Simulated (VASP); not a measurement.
# MgSe (Fm-3m) in VASP: single point with HSE06

Aim: the single point of MgSe with HSE06.

Everything below comes from runs of VASP 6.6.1. Logs are shortened: lines on timing, memory, paths and dates and some standing lists are left out, and cuts for length are marked.

### Step 1. The cell of the first run

Symmetry: Fm-3m, No. 225, cubic system. The conventional cell has a = 5.466 Å, b = 5.466 Å, c = 5.466 Å, α = 90.00°, β = 90.00°, γ = 90.00°. Mg (site symmetry m-3m) has 6 Se at 2.73 Å within 3.6 Å. Within 3.6 Å of Se (site symmetry m-3m) lie 6 Mg at 2.73 Å.

### Step 2. Single point, HSE06

File POSCAR:

```
MgSe
1.0
    0.0000000000      2.7330463127      2.7330463127
    2.7330463127      0.0000000000      2.7330463127
    2.7330463127      2.7330463127      0.0000000000
Mg Se
1 1
Direct
    0.0000000000      0.0000000000      0.0000000000
    0.5000000000      0.5000000000      0.5000000000
```

File INCAR.step1:

```
PREC     = Accurate       # precision mode
ENCUT    = 520            # plane-wave cutoff, eV
EDIFF    = 1E-5           # SCF threshold, eV
ISMEAR   = 0              # smearing method
SIGMA    = 0.02           # smearing width, eV
LREAL    = F              # projectors in reciprocal space
LASPH    = T              # aspherical terms in the spheres
NELM     = 100            # most SCF steps
ALGO     = Normal         # electronic algorithm
ISIF     = 2              # what is computed and relaxed
LWAVE    = T              # write WAVECAR
GGA      = PE             # functional
NBANDS   = 11             # bands
LUSENCCL = F
```

File INCAR.step2:

```
PREC     = Accurate       # precision mode
ENCUT    = 520            # plane-wave cutoff, eV
EDIFF    = 1E-7           # SCF threshold, eV
ISMEAR   = 0              # smearing method
SIGMA    = 0.02           # smearing width, eV
LREAL    = F              # projectors in reciprocal space
LASPH    = T              # aspherical terms in the spheres
NELM     = 100            # most SCF steps
ALGO     = Normal         # electronic algorithm
ISIF     = 2              # what is computed and relaxed
LWAVE    = F              # write WAVECAR
LCHARG   = T              # write CHGCAR
GGA      = PE             # functional
LHFCALC  = T              # exact exchange
HFSCREEN = 0.2079         # screening, 1/A
PRECFOCK = Normal       
LELF     = T              # ELF
LVHAR    = T            
ISTART   = 1            
NBANDS   = 11             # bands
LUSENCCL = F
```

File KPOINTS:

```
regular mesh
0
Gamma
  6 6 6
```

Potentials or basis: VASP PAW PBE potentials, release 64 (Mg, Se).

Command:

```console
cat potpaw_PBE.64/Mg/POTCAR potpaw_PBE.64/Se/POTCAR > POTCAR
cp INCAR.step1 INCAR
mpirun -np 1 vasp_std > vasp.out
cp INCAR.step2 INCAR
mpirun -np 1 vasp_std > vasp.out
```

OUTCAR:

```text
PREC = Accurate
   ENCUT = 520
   EDIFF = 1E-7
   ISMEAR = 0
   LREAL = F
   LASPH = T
   NELM = 100
   ISIF = 2
   GGA = PE
   LHFCALC = T
   HFSCREEN = 0.2079
   PRECFOCK = Normal
   ISTART = 1

 ion  position               nearest neighbor table
   1  0.000  0.000  0.000-   2 2.73   2 2.73   2 2.73   2 2.73   2 2.73   2 2.73
   2  0.500  0.500  0.500-   1 2.73   1 2.73   1 2.73   1 2.73   1 2.73   1 2.73

  LATTYP: Found a face centered cubic cell.
 ALAT       =     5.4660926254

  Lattice vectors:

 A1 = (   0.0000000000,   2.7330463127,   2.7330463127)
 A2 = (   2.7330463127,   0.0000000000,   2.7330463127)
 A3 = (   2.7330463127,   2.7330463127,   0.0000000000)

Analysis of symmetry for initial positions (statically):
=====================================================================
 Subroutine PRICEL returns:
 Original cell was already a primitive cell.

 Routine SETGRP: Setting up the symmetry group for a
 face centered cubic supercell.

 Subroutine GETGRP returns: Found 48 space group operations
 (whereof 48 operations were pure point group operations)
 out of a pool of 48 trial point group operations.

The static configuration has the point symmetry O_h .

Analysis of symmetry for dynamics (positions and initial velocities):
=====================================================================
 Subroutine PRICEL returns:
 Original cell was already a primitive cell.

 Routine SETGRP: Setting up the symmetry group for a
 face centered cubic supercell.

 Subroutine GETGRP returns: Found 48 space group operations
 (whereof 48 operations were pure point group operations)
 out of a pool of 48 trial point group operations.

The dynamic configuration has the point symmetry O_h .

 Subroutine INISYM returns: Found 48 space group operations
 (whereof 48 operations are pure point group operations),
 and found     1 'primitive' translations

----------------------------------------------------------------------------------------

                                     Primitive cell

  volume of cell :      40.8292

  direct lattice vectors                    reciprocal lattice vectors
     0.000000000  2.733046313  2.733046313    -0.182946040  0.182946040  0.182946040
     2.733046313  0.000000000  2.733046313     0.182946040 -0.182946040  0.182946040
     2.733046313  2.733046313  0.000000000     0.182946040  0.182946040 -0.182946040

  length of vectors
     3.865111162  3.865111162  3.865111162     0.316871836  0.316871836  0.316871836

  position of ions in fractional coordinates (direct lattice)
     0.000000000  0.000000000  0.000000000
     0.500000000  0.500000000  0.500000000

  ion indices of the primitive-cell ions
   primitive index   ion index
                 1           1
                 2           2

----------------------------------------------------------------------------------------

 KPOINTS: regular mesh

Automatic generation of k-mesh.
 Grid dimensions read from file:
 generate k-points for:    6    6    6

 Generating k-lattice:

  Cartesian coordinates                     Fractional coordinates (reciprocal lattice)
    -0.030491007  0.030491007  0.030491007     0.166666667  0.000000000  0.000000000
     0.030491007 -0.030491007  0.030491007     0.000000000  0.166666667  0.000000000
     0.030491007  0.030491007 -0.030491007     0.000000000  0.000000000  0.166666667

  Length of vectors
     0.052811973  0.052811973  0.052811973

  Shift w.r.t. Gamma in fractional coordinates (k-lattice)
     0.000000000  0.000000000  0.000000000

 Subroutine IBZKPT returns following result:
 ===========================================

 Found     16 irreducible k-points:

 Following reciprocal coordinates:
            Coordinates               Weight
  0.000000  0.000000  0.000000      1.000000
  0.166667  0.000000  0.000000      8.000000
  0.333333  0.000000  0.000000      8.000000
  0.500000  0.000000  0.000000      4.000000
  0.166667  0.166667  0.000000      6.000000
  0.333333  0.166667  0.000000     24.000000
[... 8 lines left out ...]
 -0.333333  0.333333  0.166667     24.000000
 -0.333333  0.500000  0.166667     12.000000
   k-points           NKPTS =     16   k-points in BZ     NKDIM =    216   number of bands    NBANDS=     11
   number of dos      NEDOS =    301   number of ions     NIONS =      2
   total plane-waves  NPLWV =  27000
   dimension x,y,z NGX =    30 NGY =   30 NGZ =   30
   dimension x,y,z NGXF=    60 NGYF=   60 NGZF=   60
   ions per type =               1   1
   NGX,Y,Z   is equivalent  to a cutoff of  12.90, 12.90, 12.90 a.u.
   NGXF,Y,Z  is equivalent  to a cutoff of  25.81, 25.81, 25.81 a.u.
 SYSTEM =  unknown system
   PREC   = accura    normal or accurate (medium, high low for compatibility)
   ISTART =      1    job   : 0-new  1-cont  2-samecut
   ICHARG =      0    charge: 1-file 2-atom 10-const
   ISPIN  =      1    spin polarized calculation?
   LNONCOLLINEAR =      F non collinear calculations
   LSORBIT =      F    spin-orbit coupling
   LASPH  =      T    aspherical Exc in radial PAW
   ENCUT  =  520.0 eV  38.22 Ry    6.18 a.u.   7.19  7.19  7.19*2*pi/ulx,y,z
   NELM   =    100;   NELMIN=  2; NELMDL=  0     # of ELM steps
   EDIFF  = 0.1E-06   stopping-criterion for ELM
   LREAL  =      F    real-space projection
   EDIFFG = 0.1E-05   stopping-criterion for IOM
   NSW    =      0    number of steps for IOM
   IBRION =     -1    ionic relax: 0-MD 1-quasi-New 2-CG
   NFREE  =      0    steps in history (QN), initial steepest desc. (CG)
   ISIF   =      2    stress and relaxation
   ISYM   =      3    0-nonsym 1-usesym 2-fastsym
   POTIM  = 0.5000    time-step for ionic-motion
   TEBEG  =    0.0;   TEEND  =   0.0 temperature during run
   PSTRESS=    0.0 pullay stress
   NELECT =       8.0000    total number of electrons
   NUPDOWN=      -1.0000    fix difference up-down
   EMIN   =  10.00;   EMAX   =-10.00  energy-range for DOS
   EFERMI =   0.00;   METHOD = LEGACY
   ISMEAR =     0;   SIGMA  =   0.02  broadening in eV -4-tet -1-fermi 0-gaus
   EFERMI_NEDOS =   21; number of points for ismear=-14 and -15
   IALGO  =     38    algorithm
   IMIX   =      1    mixing-type and parameters
     AMIX     =   0.40;   BMIX     =  1.00
     AMIX_MAG =   1.60;   BMIX_MAG =  1.00
  volume/ion in A,a.u.               =      20.41       137.76
  Fermi-wavevector in a.u.,A,eV,Ry     =   0.950855  1.796856 12.301382  0.904126
  Thomas-Fermi vector in A             =   2.079271
   LORBIT       =      0    0 simple, 1 ext, 2 COOP (PROOUT), +10 PAW based schemes
   GGA     = PE    functional components
   LHFCALC =     T    Hartree Fock is set to
   PRECFOCK=normal    Normal, Fast or Accurate (Low or Medium for compatibility)
   ENCUT4O =  -1.0   cutoff for four orbital integrals eV
   NKREDX  =     1    reduce k-point grid by
   NKREDY  =     1    reduce k-point grid by
   NKREDZ  =     1    reduce k-point grid by
   AEXX    =    0.2500 exact exchange contribution
   HFSCREEN=    0.2079 screening length (either q_TF or 0.3 A-1)
   HFSCREENC=   0.2079 screening length for correlation (either q_TF or 0.3 A-1)
   ENCUTFOCK=  -1.0 apply spherical cutoff to Coloumb kernel
   IVDW    =     0    specifies the selected vdW correction
   LEPSILON=     F    determine dielectric tensor
   LRPA    =     F    only Hartree local field effects (RPA)
 non-spin polarized calculation
 Gauss-broadening in eV      SIGMA  =   0.02
  energy-cutoff  :      520.00
  volume of cell :       40.83
 maximum number of plane-waves:      1113
 NGX is ok and might be reduce to    30
  NGX = 24; NGY = 24; NGZ = 24

 number of electron       8.0000001 magnetization

 Free energy of the ion-electron system (eV)
  ---------------------------------------------------
  ext. energy  EPLUGINS =         0.00000000
  ---------------------------------------------------
  free energy    TOTEN  =        -8.76571849 eV

  energy without entropy =       -8.76571849  energy(sigma->0) =       -8.76571849

 E-fermi :   2.6624     XC(G=0):  -7.8682

 val. band max:        2.5627623489   @ k =   0.0000   0.0000   0.0000
 cond. band min:       5.1936569497   @ k =   0.5000   0.5000   0.0000
 fundamental gap:      2.6308946009
 Fermi energy:         2.6623614407

 k-point     1 :       0.0000    0.0000    0.0000
  band No.  band energies     occupation
      1     -11.5555      2.00000
      2       2.5628      2.00000
      3       2.5628      2.00000
      4       2.5628      2.00000
      5       6.0849      0.00000
      6      10.9982      0.00000
      7      10.9982      0.00000
      8      10.9982      0.00000
      9      13.6974      0.00000
     10      13.6974      0.00000
     11      14.6395      0.00000

 k-point     2 :       0.1667    0.0000    0.0000
  band No.  band energies     occupation
      1     -11.3011      2.00000
      2       0.6623      2.00000
      3       2.3841      2.00000
      4       2.3841      2.00000
      5       7.3936      0.00000
      6      10.7216      0.00000
      7      11.2034      0.00000
      8      11.2034      0.00000
      9      12.5860      0.00000
     10      12.5860      0.00000
     11      14.3047      0.00000

 k-point     3 :       0.3333    0.0000    0.0000
  band No.  band energies     occupation
      1     -10.6967      2.00000
      2      -1.7437      2.00000
      3       2.0745      2.00000
      4       2.0745      2.00000
      5       7.4946      0.00000
      6      10.1335      0.00000
      7      10.1335      0.00000
      8      12.3632      0.00000
      9      13.6664      0.00000
     10      14.5415      0.00000
     11      14.5415      0.00000
[... 155 lines left out ...]
 k-point    15 :      -0.3333    0.3333    0.1667
  band No.  band energies     occupation
      1     -10.0312      2.00000
      2      -1.7883      2.00000
      3      -0.4447      2.00000
      4       0.7716      2.00000
      5       8.0540      0.00000
      6       9.5523      0.00000
      7      11.9737      0.00000
      8      11.9979      0.00000
      9      14.8205      0.00000
     10      16.4602      0.00000
     11      19.0698      0.00000

 k-point    16 :      -0.3333    0.5000    0.1667
  band No.  band energies     occupation
      1      -9.9334      2.00000
      2      -1.5703      2.00000
      3      -0.3113      2.00000
      4       0.0404      2.00000
      5       7.0331      0.00000
      6       9.3102      0.00000
      7      11.9059      0.00000
      8      13.1976      0.00000
      9      16.5056      0.00000
     10      17.7914      0.00000
     11      18.5514      0.00000

------------------------ aborting loop because EDIFF is reached ----------------------------------------

  FORCE on cell =-STRESS in cart. coord.  units (eV):
  Direction    XX          YY          ZZ          XY          YZ          ZX
  --------------------------------------------------------------------------------------
  -------------------------------------------------------------------------------------
  Total       -0.0829131     -0.0829131     -0.0829131      0.0000000      0.0000000      0.0000000
  in kB       -3.2535893     -3.2535893     -3.2535893      0.0000000      0.0000000      0.0000000
  external PRESSURE =      -3.2535893 kB  Pullay stress =       0.0000000 kB

 VOLUME and BASIS-vectors are now :
 -----------------------------------------------------------------------------
  energy-cutoff  :      520.00
  volume of cell :       40.83
      direct lattice vectors                 reciprocal lattice vectors
     0.000000000  2.733046313  2.733046313    -0.182946040  0.182946040  0.182946040
     2.733046313  0.000000000  2.733046313     0.182946040 -0.182946040  0.182946040
     2.733046313  2.733046313  0.000000000     0.182946040  0.182946040 -0.182946040

 POSITION                                       TOTAL-FORCE (eV/Angst)
 -----------------------------------------------------------------------------------
      0.00000      0.00000      0.00000         0.000000      0.000000     -0.000000
      2.73305      2.73305      2.73305         0.000000     -0.000000      0.000000
 -----------------------------------------------------------------------------------
    total drift:                                0.000001      0.000001      0.000001

  FREE ENERGIE OF THE ION-ELECTRON SYSTEM (eV)
  ---------------------------------------------------
  free  energy   TOTEN  =        -8.7657184903 eV

  energy  without entropy=       -8.7657184903  energy(sigma->0) =       -8.76571849
```

Run time: 27 min. Hardware: 1 × NVIDIA H100 80GB with 1 thread of AMD EPYC 7R13 (Zen 3), shared host; peak memory 1.2 GiB.

Results:

| Quantity | Value |
| --- | --- |
| Free energy | -8.7657 eV |
| Pressure | -0.3 GPa |
| Band gap on the k mesh | 2.63 eV (least direct gap 3.52 eV) |

Caveat: the PAW data sets were made with another functional, which shifts forces and pressure a little.
